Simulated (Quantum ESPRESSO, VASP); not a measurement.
# Electron capture at attractive and repulsive charged centres in 2H-WS₂ at 77 K: the Coulomb factor

## Problem

A defect in bulk 2H-WS₂ captures electrons from the lowest conduction-band valley. If the defect is charged, its long-range field draws electrons towards it or keeps them away. Anyone who reads trap properties from capture transients, or models trapping in a device, needs to know how strongly this field alone changes the capture coefficient.

Take a centre of charge $\pm Ze$ in a crystal at temperature $T$. Without the Coulomb field its capture coefficient would be $C_0$, an assumed value taken as independent of electron energy.

| quantity | symbol | value | unit | origin |
| --- | --- | --- | --- | --- |
| conductivity mass of the lowest conduction-band valley | $m^*$ | 0.531 | m₀ | computed [1] |
| static dielectric constant (geometric mean) | $\varepsilon$ | 10.04 | – | computed [2] |
| size of the centre's charge | $Z$ | 1 | e | chosen condition |
| temperature | $T$ | 77 | K | chosen condition |
| capture coefficient of the same centre without Coulomb field | $C_0$ | 1×10⁻⁷ | cm³/s | assumed value |

[1] Computed: Quantum ESPRESSO 7.5, DFT PBEsol, spin-orbit coupling, plane waves, PseudoDojo fully relativistic norm-conserving pseudopotentials.

[2] Computed: VASP 6.6.1, plane waves and PAW, Kohn-Sham DFT, PBEsol.

Constants: $\mathrm{Ry}$ = 13.606 eV; $k_B$ = 8.6173×10⁻⁵ eV/K; $m_0$ = 9.1094×10⁻³¹ kg; $k_B$ = 1.3806×10⁻²³ J/K.

(a) Find the Coulomb energy scale and compare it with $k_BT$.

(b) Derive closed forms for the thermally averaged factors of an attractive and a repulsive centre, and evaluate them.

(c) What activation energy would the repulsive factor imitate in an Arrhenius plot, and what cross-sections belong to the two centres?

(d) Test the closed forms against the full thermal average. Which inputs limit the result?

## Solution

### Electron density at the centre

Capture takes place within the short range of the defect potential. If the electron's envelope function $F$ varies little over that range, the rate is proportional to $|F(0)|^2$. Relative to a plane wave, the Coulomb continuum states of an isotropic parabolic valley with static screening give

$$s(E)=\frac{\pm y}{1-e^{\mp y}},\qquad y=2\pi\sqrt{\frac{E_b}{E}},\qquad E_b=Z^2\,\mathrm{Ry}\,\frac{m^*/m_0}{\varepsilon^2},$$

with the upper signs for attraction. For fast electrons $y\to0$ and both factors tend to one, as they must.

The energy scale is

$$E_b=10^3\ \frac{\mathrm{meV}}{\mathrm{eV}}\times1^2\times13.606\ \mathrm{eV}\times\frac{0.531}{10.04^2}=71.7\ \mathrm{meV},$$

and its ratio to the thermal energy is

$$b=\frac{E_b}{k_BT}=\frac{71.7\times10^{-3}\ \mathrm{eV}}{8.6173\times10^{-5}\ \mathrm{eV/K}\times77\ \mathrm{K}}=10.81.$$

Thermal electrons are therefore slow on the Coulomb scale.

### Attraction: all slow electrons gain

With $x=E/k_BT$, the density of states and the Boltzmann factor give the average

$$s=\frac{2}{\sqrt\pi}\int_0^\infty\sqrt{x}\,e^{-x}\,s(xk_BT)\,dx .$$

For attraction and large $b$, $s(E)\approx y$. The factor $1/\sqrt{x}$ in $y$ cancels the density of states, leaving $\int e^{-x}dx=1$:

$$s_a=4\sqrt{\pi b}=4\sqrt{\pi\times10.81}=23.3.$$

### Repulsion: a few fast electrons do the work

For repulsion $s(E)\approx y\,e^{-y}$, and the average becomes

$$s_r=4\sqrt{\pi b}\int_0^\infty e^{-f(x)}dx,\qquad f(x)=x+2\pi\sqrt{b/x}.$$

Fast electrons are rare, while slow ones hardly tunnel to the centre. The compromise lies at $f'(x_0)=0$:

$$x_0=(\pi^2b)^{1/3}=(\pi^2\times10.81)^{1/3}=4.743.$$

There $f=3x_0$ and $f''=3/(2x_0)$. Replacing the peak by a Gaussian gives

$$s_r=\frac{8}{\sqrt3}\,x_0^2e^{-3x_0}=\frac{8}{\sqrt3}\times4.743^2\times6.613\times10^{-7}=6.87\times10^{-5}.$$

### Apparent barrier and cross-sections

Since $x_0\propto b^{1/3}$, differentiating $\ln s_r$ with respect to $1/k_BT$ gives

$$E_a=k_BT\left(x_0-\tfrac23\right)=10^3\ \frac{\mathrm{meV}}{\mathrm{eV}}\times8.6173\times10^{-5}\ \frac{\mathrm{eV}}{\mathrm{K}}\times77\ \mathrm{K}\times\left(4.743-\tfrac23\right)=27.0\ \mathrm{meV}.$$

This is a local slope, not the height of a fixed barrier, and it grows as the sample warms.

The cross-sections follow by dividing the capture coefficients by the root-mean-square thermal velocity:

$$v_{\rm th}=\sqrt{\frac{3k_BT}{m^*}}=\sqrt{\frac{3\times1.3806\times10^{-23}\ \mathrm{J/K}\times77\ \mathrm{K}}{0.531\times9.1094\times10^{-31}\ \mathrm{kg}}}\times100\ \frac{\mathrm{cm}}{\mathrm{m}}=8.12\times10^6\ \mathrm{cm/s},$$

$$\sigma_a=\frac{s_aC_0}{v_{\rm th}}=\frac{23.3\times10^{-7}\ \mathrm{cm^3/s}}{8.12\times10^6\ \mathrm{cm/s}}=2.87\times10^{-13}\ \mathrm{cm^2},$$

$$\sigma_r=\frac{s_rC_0}{v_{\rm th}}=\frac{6.87\times10^{-5}\times10^{-7}\ \mathrm{cm^3/s}}{8.12\times10^6\ \mathrm{cm/s}}=8.46\times10^{-19}\ \mathrm{cm^2}.$$

### The full thermal average

The integrand $\sqrt{x}\,e^{-x}s(xk_BT)$, with the exact $s(E)$, shows which electrons count.

Integrand √x e^(−x) s(xkT) of the thermal average (evaluated from s(E)):

| x = E/kT | attractive | repulsive |
| --- | --- | --- |
| 0.250 | 16.1 | 1.83×10⁻¹⁷ |
| 0.500 | 12.5 | 2.57×10⁻¹² |
| 1 | 7.60 | 8.11×10⁻⁹ |
| 2 | 2.80 | 1.27×10⁻⁶ |
| 3 | 1.03 | 6.80×10⁻⁶ |
| 4 | 0.378 | 1.24×10⁻⁵ |
| 6 | 0.0512 | 1.11×10⁻⁵ |
| 8 | 0.00693 | 4.67×10⁻⁶ |

The attractive column simply follows $e^{-x}$. The repulsive one peaks between $x=4$ and $x=6$, as the saddle point requires. The average can be repeated with Simpson's rule in steps of 0.1 from $x=0$ to 30, followed by multiplication by $2/\sqrt\pi$. At $x=0$ the integrand is $2\pi\sqrt b$ for attraction and zero for repulsion.

| quantity | this estimate | held against | unit | estimate less reference |
| --- | --- | --- | --- | --- |
| attractive factor | 23.3 | 23.3 (a) | – | 0 (+0.0 %) |
| repulsive factor | 6.87×10⁻⁵ | 7.07×10⁻⁵ (a) | – | −2.0×10⁻⁶ (−2.8 %) |

(a) Numerical thermal average of the exact Coulomb factor.

The attractive forms agree because $e^{-y}$ is negligible wherever the integrand has weight. The small repulsive shortfall comes from the Gaussian. At the peak $f'''=-5f''/(2x_0)$ and $f''''=35f''/(4x_0^2)$, so the next term of the saddle-point expansion multiplies $s_r$ by

$$1+\frac{5f'''^2}{24f''^3}-\frac{f''''}{8f''^2}=1+\frac{5}{36x_0},$$

a rise of about 3 per cent, which accounts for the miss.

This comparison tests the integration only. Both sides share the same Coulomb model, mass and dielectric constant, so the agreement says nothing about how well the model describes WS₂.

### What limits the result in WS₂

The attractive factor varies as $\sqrt{m^*}/\varepsilon$: a tenth more dielectric constant lowers it by about a tenth. The repulsive factor is far more sensitive, because $d\ln s_r/d\ln b=\tfrac23-x_0$, roughly $-4$. A tenth more mass cuts it by about a third, and a tenth more dielectric constant roughly doubles it. Two errors in $\varepsilon$ pull in opposite directions. Semilocal functionals such as PBEsol usually overestimate electronic screening, which raises the computed $s_r$, by a factor of about two if the excess in $\varepsilon$ is a tenth. Against this, the mass and the dielectric constant belong to different cells. The cell behind $\varepsilon$ was relaxed without a dispersion correction, so much of the attraction between layers is missing, and its layers lie further apart than in the cell used for the mass. Wider gaps dilute the polarisable material, which lowers $\varepsilon$ and with it $s_r$. The dielectric calculation also leaves out spin-orbit coupling, which the mass includes. A dielectric constant for the cell of the mass is not included here, so even the sign of the net error in $s_r$ remains open.

The layered structure is a deeper difficulty. The Bohr radius belonging to $E_b$, $a=a_0\varepsilon m_0/m^*$ with $a_0$ the hydrogen Bohr radius, is only about 1 nm, comparable with the layer spacing. A smooth envelope in an isotropic, statically screened medium is then a rough picture close to the centre. The full calculation also gives a dielectric constant more than twice as large in the plane as across the layers, so the real Coulomb barrier is not spherical.

For attraction there is also another route. The first excited hydrogen-like level lies at $E_b/4$, nearly three $k_BT$ below the band edge, deep enough to hold an electron while it loses more energy. Such cascade capture adds to the direct channel and can exceed it by far at low temperature.

At small $b$ the closed forms fail: both tend to zero, while the true factors tend to one.

### Use in a trap-filling experiment

In a capture transient at electron density $n$, the filling time is $1/(sC_0n)$. The field thus shortens direct filling about twentyfold for an attractive centre and lengthens it roughly ten-thousandfold for a repulsive one. Choosing the range of pulse lengths can bear an error of a factor of several. Extracting $C_0$ from a repulsive centre to within a factor of two cannot. That would take an $\varepsilon$ good to better than a tenth, obtained for the same cell as the mass, and a Coulomb model that holds close to the centre; neither is secured here.

Doping sets a further limit. Near the centre, screening with length $\lambda$ lowers the repulsive potential by about $2E_ba/\lambda$, which raises $s_r$ by roughly $\exp(2ab/\lambda)$ while the screening is weak. This reaches a factor $e$ at $\lambda$ of about 20 nm, so the unscreened value should be used only when the screening length is much longer.

Measured cost of this study's runs, whether or not they are used above (WS2, 6 atoms), on shared hosts:

| program | run | level | k-mesh | cutoff | hardware | wall time |
| --- | --- | --- | --- | --- | --- | --- |
| Quantum ESPRESSO's pw.x | SCF | PBEsol, spin-orbit | 12×12×4 | 74 Ry | 4 MPI ranks of AMD EPYC 9R14 (Zen 4) | 4.8 min |
| Quantum ESPRESSO's pw.x | bands at fixed density | PBEsol, spin-orbit | – | 74 Ry | 4 MPI ranks of AMD EPYC 9R14 (Zen 4) | 12 min |
| VASP | cell relaxation | PBEsol | 8×8×2 | 450 eV | 4 MPI ranks of Intel Xeon 6975P-C (Granite Rapids) | not given |
| VASP | DFPT phonons and dielectric response | PBEsol | 8×8×2 | 450 eV | 4 MPI ranks of Intel Xeon 6975P-C (Granite Rapids) | not given |

Each time is that of one step. Some steps read the files of earlier runs, which need not all be listed here.

[Starting structures of one or more of these runs were taken from the Crystallography Open Database.]
